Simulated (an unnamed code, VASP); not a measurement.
## Cross-check of Sb (Antimony) between VASP and the unnamed code

One calculation is typed for both programs; each brings its own data sets and cutoff. How far apart do they land? The cell is taken from a series of VASP runs on this material, whose earlier steps may have relaxed, scaled or displaced it; both programs get it as it stands.

Program: the unnamed code. Level of theory: plane waves, with VASP 6.6.1 beside it; band structure at PBE and single point at PBE. Results are calculated unless marked as measured.

**1. Set-up**

It takes space group R-3m (No. 166, trigonal). Conventional cell: a = 4.378 Å, b = 4.378 Å, c = 11.601 Å, α = 90.00°, β = 90.00°, γ = 120.00°. Nearest to Sb lie 3 Sb at 2.94 Å.

As a file:

```cif
data_structure
_symmetry_space_group_name_H-M 'R-3m:H'
_symmetry_Int_Tables_number 166
_cell_length_a 4.3775
_cell_length_b 4.3775
_cell_length_c 11.6010
_cell_angle_alpha 90.000
_cell_angle_beta 90.000
_cell_angle_gamma 120.000
_cell_volume 192.52
loop_
_atom_site_label
_atom_site_type_symbol
_atom_site_symmetry_multiplicity
_atom_site_Wyckoff_symbol
_atom_site_fract_x
_atom_site_fract_y
_atom_site_fract_z
_atom_site_occupancy
Sb1 Sb 6 c 0.33333 0.66667 0.89842 1
```

**2. The unnamed code: band structure, PBE**

The unnamed code runs on its default PAW (the set named soft_2) files.

With cell and atoms fixed, the geometry can't cause a difference; cores, projectors, grids and the points listed under the comparison can.

The input, input.yaml:

```yaml
crystal:
  lattice:
    - [2.1887527198, 1.263676972, 3.8670127935]
    - [-2.1887527198, 1.263676972, 3.8670127935]
    - [0.0, -2.527353944, 3.8670127935]
  atoms:
    - { symbol: Sb, position: [0.2317512478, 0.2317512478, 0.2317512478] }
    - { symbol: Sb, position: [0.7682487522, 0.7682487522, 0.7682487522] }
hamiltonian:
  xc: pbe
  pseudopotentials: { kind: paw }
kpoints:
  mp_grid: { grid: [6, 6, 6] }
  band_path:
    path:
      - [0.0, 0.0, 0.0]
      - [0.13333, 0.0, 0.0]
      - [0.3, 0.0, 0.0]
      - [0.46667, 0.0, 0.0]
      - [0.5, 0.04757, -0.04757]
      - [0.5, 0.12686, -0.12686]
      - [0.5, 0.20614, -0.20614]
      - [0.72719, 0.5, 0.27281]
      - [0.63981, 0.5, 0.36019]
      - [0.55243, 0.5, 0.44757]
      - [0.46667, 0.46667, 0.46667]
      - [0.3, 0.3, 0.3]
      - [0.13333, 0.13333, 0.13333]
      - [0.0, 0.0, 0.0]
      - [0.12298, 0.0, -0.12298]
      - [0.22136, 0.0, -0.22136]
      - [0.34433, 0.0, -0.34433]
      - [0.60486, 0.39514, 0.0]
      - [0.56117, 0.43883, 0.0]
      - [0.51748, 0.48252, 0.0]
      - [0.51748, 0.51748, 0.03171]
      - [0.56117, 0.56117, 0.111]
      - [0.60486, 0.60486, 0.19029]
      - [0.62233, 0.62233, 0.25533]
      - [0.57864, 0.57864, 0.34272]
      - [0.53495, 0.53495, 0.4301]
      - [0.5, 0.0, 0.0]
      - [0.58738, 0.12298, 0.12298]
      - [0.67476, 0.24595, 0.24595]
      - [0.76214, 0.36893, 0.36893]
    npoints: 1
scf:
  occupations: { method: gaussian, width: 0.05 }
  n_extra_bands: 7
output:
  forces: true
  stress: true
  eigenvalues: true
```

The run is started by

```
$ dft run input.yaml --threads 2 --pin off --max-ram 4608MiB --backend cpu --events-out ev --progress --plain --runs-dir out
```

Numbers of over 12 decimals in the logs are rounded to 6 here.

Output:

```text
scf.n_extra_bands = 7 over 15 filled bands (N_el = 30.0): the run solves 22 bands
Engine: dft, aarch64-unknown-linux-gnu
Pseudopotentials: kind: paw
Pseudopotential: Sb, paw, valence charge 15, recommended cutoff 420 eV (normal), Sb.paw
Functional definition: PBE
  parameter kappa = 0.804
  parameter beta = 0.066725
  exchange = pbe_x(kappa = kappa, mu = beta*pi^2/3)
  correlation = pbe_c(beta = beta)
Crystal: 2 atoms, lattice volume = 64.174 Å³
Basis set: ecut = 420 eV, 1285 PW (Γ), exchange–correlation on 64×64×64 points (8 copies of the dense FFT grid, shifted against one another)
Bands: 22, of which v1, the nominal top of the filled ones, is band 15 counted from 1 (14 counted from 0)
Symmetry: 12 space group operations
Space group: R-3m (ITA 166), of the structure as read, at distance tolerance 4.0e-5 Å
k-points: 32 of 216
Non-local potential: Sb, projectors of the file, l = 0: 2, l = 1: 2, l = 2: 2, l = 3: 2
PAW form: soft (Blöchl's): semilocal exchange-correlation on the pseudo side does not see the compensation charge
PAW one-centre angular grid: Sb, 590 points (default); XC on 64 Gauss nodes
Initial density: superposition of atomic densities (neutral atoms: chi_scale 0, normalization atom), corrected by the library's trained network
Initial wavefunctions: pseudopotential atomic-orbital guess
Functional: x = pbe(κ = 0.804, μ = 0.219515), c = pbe(β = 0.066725)
SCF iter   1: F=—  HF=-12969.001457 eV  |F-HF|=—  |Δ(HF+E_count)|=         —  Δρ=1.26e-3  dr2=8.11e-4  ethr=1.77e-3  ⟨swp⟩=7.6  Hψ=3844  notcnv=0  defer=7
preconditioner: auto → none  [insulator: Δε(μ)=0.302 eV  Ē_g=10.642 eV  σ=0.050 eV  W_gap=0.50  n_scr=14 (ndim 8)  ℏωp=14.7 eV  f_vac=0.005  D(μ)=0.63/eV (n_scr^D=0)  ε∞_Penn≈2.9]
SCF iter   2: F=—  HF=-12969.000189 eV  |F-HF|=—  |Δ(HF+E_count)|=   1.27e-3  Δρ=6.59e-4  dr2=2.41e-4  ethr=2.70e-6  ⟨swp⟩=2.4  Hψ=1474  notcnv=0  defer=25
SCF iter   3: F=—  HF=-12969.000252 eV  |F-HF|=—  |Δ(HF+E_count)|=   6.33e-5  Δρ=2.74e-4  dr2=3.45e-5  ethr=8.02e-7  ⟨swp⟩=3.0  Hψ=1115  notcnv=0  defer=25
SCF iter   4: F=—  HF=-12969.000285 eV  |F-HF|=—  |Δ(HF+E_count)|=   3.28e-5  Δρ=8.43e-5  dr2=3.48e-6  ethr=1.15e-7  ⟨swp⟩=3.0  Hψ=1115  notcnv=0  defer=25
SCF iter   5: F=—  HF=-12969.000283 eV  |F-HF|=—  |Δ(HF+E_count)|=   1.59e-6  Δρ=3.95e-5  dr2=9.65e-7  ethr=1.16e-8  ⟨swp⟩=2.8  Hψ=1123  notcnv=0  defer=25
SCF iter   6: F=-12969.000283 eV  HF=-12969.000283 eV  |F-HF|=3.79e-8  |Δ(HF+E_count)|=   3.29e-7  Δρ=7.29e-6  dr2=4.01e-8  ethr=3.33e-10  ⟨swp⟩=8.1  Hψ=3905  notcnv=0
SCF 1 converged in 6 iterations: F = -12969.000283 eV  dr2 = 4.01e-8
  greatest PAW one-centre occupation: 0.996 electrons in one spin orbital (limit 2), on the Sb atom at site 1 (counted from 0), in its partial waves of l = 2
NSCF: frozen V_eff on 30 k-points
SCF converged after 6 iterations
Free energy (F): -12969.000283 eV
Harris-Foulkes:  -12969.000283 eV  (|F-HF|=3.79e-8)
Internal energy: -12968.999499 eV  (E = F + TS)
E sigma→0 (E₀):  -12968.999891 eV
Entropy (-TS):   -0.000784 eV (-0.392 meV/atom)
Fermi energy:    9.150985 eV
--- Per-component energies (eV) ---
  E_band       = -362.136756
  E_kinetic    = 412.643810
  E_local      = -3295.116814  (includes V_loc(G=0)·N_el)
  E_nonlocal   = 723.939773
  E_hartree    = 1488.053649
  E_xc         = -276.331146
  E_vxc        = -191.711498  (∫ρ·V_xc dr)
  E_paw        = -9150.200750  (= ΣΔE_a)
  E_vpaw       = -988.008309  (= ΣTr[D̂ρ^β])
  E_aug_tail   = -0.000003  (compensation charges beyond the density's cutoff)
  E_ewald      = -2871.988018
  E_smearing   = -0.000784  (= −TS)
  E_closure    = 0.000000  (closes the sum)
  Σ components = -12969.000283   (vs F -12969.000283, Δ=0.00e0)
--- Forces (eV/Å), atoms counted from 1 ---
  atom   1  Sb     0.00000000    -0.00000000    -0.03725728
  atom   2  Sb    -0.00000000     0.00000000     0.03725728
  max |Σ_I F_I| component: 9.25e-18 eV/Å
--- Stress (GPa, compression-positive) ---
       -0.046236       0.000000      -0.000000
        0.000000      -0.046236       0.000000
       -0.000000       0.000000       0.002521
  P = ⅓ Tr σ = -0.0300 GPa (-0.300 kbar)
--- Band table (eV; the first three rows and the last of 32) ---
  k-point 0: bands = [... 11 lower, 4.0823, 7.2529, 7.5117, 7.5117, 11.0958, 11.7514, 11.7514, 14.4737, ... 3 higher]
  k-point 1: bands = [... 11 lower, 3.1125, 7.2761, 7.4297, 7.7949, 10.8734, 11.1227, 11.2074, 13.8498, ... 3 higher]
  k-point 2: bands = [... 11 lower, 1.2866, 7.2823, 7.3128, 8.3213, 9.8206, 10.0425, 10.2852, 14.8322, ... 3 higher]
  k-point 31: bands = [... 11 lower, 0.5495, 7.9306, 7.9306, 8.6439, 9.4978, 9.4978, 10.2945, 15.9673, ... 3 higher]
```

It took 5.7 s on 2 threads of Arm Neoverse N1, shared host; peak memory 0.33 GiB.

In the SCF lines HF is the Harris–Foulkes energy and dr2 the Hartree energy of the density residual, in eV; the loop may stop once dr2 is under the threshold and the program's other checks hold. Hψ counts applications of the Hamiltonian.

**3. VASP: band structure, PBE**

The same cell, functional, mesh and smearing now go to VASP, with its own data sets and cutoff.

Lines of VASP's logs that name or quote its potential files are left out.

The input, INCAR:

```
SYSTEM = Sb
PREC = Accurate
ENCUT = 400
EDIFF = 1E-06
NELM = 100
ISMEAR = 0
SIGMA = 0.05
LREAL = .FALSE.
ALGO = Normal
GGA = PE
NBANDS = 17
LORBIT = 11
LWAVE = .FALSE.
LCHARG = .FALSE.
KPAR = 2
```

The input, POSCAR:

```
Sb
1.0
    2.1887527198      1.2636769720      3.8670127935
   -2.1887527198      1.2636769720      3.8670127935
    0.0000000000     -2.5273539440      3.8670127935
Sb
2
Direct
    0.2317512478      0.2317512478      0.2317512478
    0.7682487522      0.7682487522      0.7682487522
```

The input, KPOINTS:

```
Automatic mesh
0
Gamma
6 6 6
0 0 0
```

The input, KPOINTS_OPT:

```
Line mode
16
Line-mode
Reciprocal
  0.00000000   0.00000000   0.00000000 GAMMA
  0.50000000   0.00000000   0.00000000 L

  0.50000000   0.00000000   0.00000000 L
  0.50000000   0.23785842  -0.23785842 B1

  0.76214158   0.50000000   0.23785842 B
  0.50000000   0.50000000   0.50000000 Z

  0.50000000   0.50000000   0.50000000 Z
  0.00000000   0.00000000   0.00000000 GAMMA

  0.00000000   0.00000000   0.00000000 GAMMA
  0.36892921   0.00000000  -0.36892921 X

  0.63107079   0.36892921   0.00000000 Q
  0.50000000   0.50000000   0.00000000 F

  0.50000000   0.50000000   0.00000000 F
  0.63107079   0.63107079   0.23785842 P1

  0.63107079   0.63107079   0.23785842 P1
  0.50000000   0.50000000   0.50000000 Z

  0.50000000   0.00000000   0.00000000 L
  0.76214158   0.36892921   0.36892921 P
```

The projector-augmented-wave data sets are Sb (PBE family, release 64).

The run is started by

```
$ mpirun -np 2 vasp_std
```

Output:

```text
[banner, memory and clock lines left out]
running    2 mpi-ranks, on    1 nodes
 distrk:  each k-point on    1 cores,    2 groups
 distr:  one band on    1 cores,    1 groups

 POSCAR found type information on POSCAR Sb
 POSCAR found :  1 types and       2 ions
 LDA part: xc-table for (Slater+PW92), standard interpolation
 POSCAR, INCAR and KPOINTS ok, starting setup
 FFT: planning ... GRIDC
 FFT: planning ... GRID_SOFT
 FFT: planning ... GRID
 WAVECAR not read
 entering main loop
       N       E                     dE             d eps       ncg     rms          rms(c)
DAV:   1     0.265723698396E+02    0.26572E+02   -0.28476E+03  1088   0.370E+02
DAV:   2    -0.675505454571E+01   -0.33327E+02   -0.31568E+02  1420   0.785E+01
DAV:   3    -0.828507315393E+01   -0.15300E+01   -0.15245E+01  1266   0.171E+01
DAV:   4    -0.829779465703E+01   -0.12722E-01   -0.12720E-01  1435   0.192E+00
DAV:   5    -0.829797132374E+01   -0.17667E-03   -0.17666E-03  1373   0.229E-01    0.281E+00
DAV:   6    -0.829690482564E+01    0.10665E-02   -0.22474E-03  1377   0.231E-01    0.169E+00
DAV:   7    -0.829631682570E+01    0.58800E-03   -0.55932E-03  1248   0.351E-01    0.826E-02
DAV:   8    -0.829645265641E+01   -0.13583E-03   -0.15594E-04  1391   0.563E-02    0.214E-02
DAV:   9    -0.829647888385E+01   -0.26227E-04   -0.29095E-05  1211   0.231E-02    0.475E-03
DAV:  10    -0.829647977686E+01   -0.89301E-06   -0.21943E-06  1422   0.647E-03
   1 F= -.82964798E+01 E0= -.82960880E+01  d E =-.783597E-03
 Start KPOINTS_OPT (optional k-point list driver)
k-point batch [1-32\144]
       N       E                     dE             ncg
DAV:   1     0.161976577629E+04   -0.46191E+04     1088
DAV:   2     0.546765983732E+03   -0.10730E+04     1468
DAV:   3     0.496879356150E+03   -0.49887E+02     1331
DAV:   4     0.496493304010E+03   -0.38605E+00     1417
DAV:   5     0.496488407540E+03   -0.48965E-02     1429
DAV:   6     0.496488317859E+03   -0.89682E-04     1411
DAV:   7     0.496488315942E+03   -0.19162E-05     1280
DAV:   8     0.496488315827E+03   -0.11559E-06     1054
[...]
k-point batch [129-144\144]
       N       E                     dE             ncg
DAV:   1     0.485717704563E+04   -0.35615E+04      544
DAV:   2     0.433499526147E+04   -0.52218E+03      737
DAV:   3     0.431269573116E+04   -0.22300E+02      658
DAV:   4     0.431250682844E+04   -0.18890E+00      670
DAV:   5     0.431250411238E+04   -0.27161E-02      698
DAV:   6     0.431250405643E+04   -0.55944E-04      694
DAV:   7     0.431250405507E+04   -0.13659E-05      641
DAV:   8     0.431250405501E+04   -0.54883E-07      502
```

OUTCAR, selected parts (step 3):

```text
ion  position               nearest neighbor table
   1  0.232  0.232  0.232-   2 2.94   2 2.94   2 2.94   2 3.46   2 3.46   2 3.46
   2  0.768  0.768  0.768-   1 2.94   1 2.94   1 2.94   1 3.46   1 3.46   1 3.46

  LATTYP: Found a trigonal (rhomboedric) cell.
 ALAT       =     4.6196651289
 COS(alpha) =     0.5510454243

 Subroutine GETGRP returns: Found 12 space group operations
 (whereof 12 operations were pure point group operations)

The static configuration has the point symmetry D_3d.

 Found     32 irreducible k-points:

   k-points           NKPTS =     32   k-points in BZ     NKDIM =     32   number of bands    NBANDS=     17

   dimension x,y,z NGX =    30 NGY =   30 NGZ =   30
   dimension x,y,z NGXF=    60 NGYF=   60 NGZF=   60

   ENCUT  =  400.0 eV  29.40 Ry    5.42 a.u.   7.53  7.53  7.53*2*pi/ulx,y,z

   NELECT =      10.0000    total number of electrons

 k-points in reciprocal lattice and weights: Automatic mesh
   0.00000000  0.00000000  0.00000000       0.005
   0.16666667  0.00000000 -0.00000000       0.028
   0.33333333  0.00000000 -0.00000000       0.028
   0.50000000  0.00000000 -0.00000000       0.014
   0.16666667  0.16666667 -0.00000000       0.028
   0.33333333  0.16666667 -0.00000000       0.056
   0.50000000  0.16666667 -0.00000000       0.056
  -0.33333333  0.16666667 -0.00000000       0.056
  -0.16666667  0.16666667  0.00000000       0.028
[...]
-0.33333333  0.50000000  0.33333333       0.028
   0.50000000  0.50000000  0.50000000       0.005

 average (electrostatic) potential at core
       1 -86.5480       2 -86.5480

 E-fermi :   6.5090

 k-point     1 :       0.0000    0.0000    0.0000
  band No.  band energies     occupation
      1      -5.7538      2.00000
      2       1.4588      2.00000
      3       4.6146      2.00000
      4       4.8654      2.00000
      5       4.8654      2.00000
      6       8.4303      0.00000
      7       9.1043      0.00000
      8       9.1043      0.00000
      9      11.7759      0.00000
     10      11.7759      0.00000
    ...

 k-point     2 :       0.1667    0.0000   -0.0000
  band No.  band energies     occupation
      1      -5.4655      2.00000
      2       0.4804      2.00000
      3       4.6351      2.00000
      4       4.7818      2.00000
      5       5.1574      2.00000
      6       8.2207      0.00000
      7       8.4791      0.00000
      8       8.5674      0.00000
      9      11.1686      0.00000
     10      11.6643      0.00000
    ...

 k-point     3 :       0.3333    0.0000   -0.0000
  band No.  band energies     occupation
      1      -4.6225      2.00000
      2      -1.3534      2.00000
      3       4.6425      2.00000
      4       4.6617      2.00000
      5       5.6861      2.00000
      6       7.1793      0.00000
      7       7.4017      0.00000
      8       7.6517      0.00000
      9      12.1520      0.00000
     10      12.9163      0.00000
    ...

  Total        0.0030626      0.0030626      0.0059150      0.0000000      0.0000000      0.0000000
  in kB        0.0764613      0.0764613      0.1476738      0.0000000      0.0000000      0.0000000
  external PRESSURE =       0.1001988 kB  Pullay stress =       0.0000000 kB

  energy-cutoff  :      400.00
  volume of cell :       64.17
      direct lattice vectors                 reciprocal lattice vectors
     2.188752720  1.263676972  3.867012793     0.228440607  0.131890246  0.086199180
    -2.188752720  1.263676972  3.867012793    -0.228440607  0.131890246  0.086199180
     0.000000000 -2.527353944  3.867012793     0.000000000 -0.263780492  0.086199180

 POSITION                                       TOTAL-FORCE (eV/Angst)
 -----------------------------------------------------------------------------------
      0.00000      0.00000      2.68856         0.000000      0.000000     -0.000347
      0.00000      0.00000      8.91248         0.000000     -0.000000      0.000347
 -----------------------------------------------------------------------------------
    total drift:                                0.000000      0.000000      0.000000

  FREE ENERGIE OF THE ION-ELECTRON SYSTEM (eV)
  ---------------------------------------------------
  free  energy   TOTEN  =        -8.2964797769 eV

  energy  without entropy=       -8.2956961796  energy(sigma->0) =       -8.29608798

 total charge
# of ion       s       p       d       tot
------------------------------------------
    1        1.218   1.129   0.031   2.378
    2        1.218   1.129   0.031   2.378
--------------------------------------------------
tot          2.437   2.258   0.062   4.757

[... 3 further parts left out ...]
```

The run ends at a pressure of 0.01 GPa, with forces up to 3.5e-4 eV/Å.

**4. Comparison**

Known differences besides the potentials themselves: the data sets hold 30 valence electrons in the unnamed code (default PAW (the set named soft_2) files) and 10 in VASP; the cutoff is 420 eV in the unnamed code and 400 eV in VASP; VASP leaves aspherical gradient terms in its spheres out (LASPH is not set), the unnamed code keeps them. Total energies have different zeros and are not compared.

The two programs side by side:

| quantity | unnamed code | VASP | difference |
| --- | --- | --- | --- |
| pressure (GPa) | -0.03 | 0.01 | -0.04 |

At this near-relaxed geometry the largest component of a force difference is 37 meV/Å. Levels from 3 eV below to 2 eV above the Fermi level differ by 9 meV r.m.s. and 33 meV at most; each VASP level is matched to the nearest of the unnamed code, which flatters the figure a little. The unnamed code's pressure holds a Pulay correction of 0.03 GPa; VASP's holds none.

**5. Other set-ups**

Further runs change the set-up of one program: the unnamed code's method, potentials or start, or VASP's data sets, cutoff or form of LDA. The table gives the unnamed code less VASP for each quantity, since a change that brings one quantity closer may part another.

| run | r.m.s. force difference (meV/Å) | pressure (GPa) |
| --- | --- | --- |
| as above | 21 | -0.04 |
| unnamed code's all-electron LAPW method | 21 | -0.033 |
| unnamed code's larger PAW set (cutoff 430 eV) | 21 | -0.036 |
| norm-conserving potentials (cutoff 1088 eV) | 21 | -0.018 |

Wall times of the further runs, in the table's order: the unnamed code 21 s, the unnamed code 7.2 s and the unnamed code 23 s, on 2 threads of Arm Neoverse N1, shared host.

(Continued in part 2 of 2.)

[Lines on the potential files, build, host, timing and source positions are cut from VASP's logs without a mark.]

[Logs are printed without paths, hosts, clocks, repeated set-up lines and the standing remarks that a program may print on its own settings, such as how far it seeks lower states.]

[Hosts, paths, dates, database ids (printed as entryN), source tags and the programs' standing remarks are cut or masked in the printed files.]
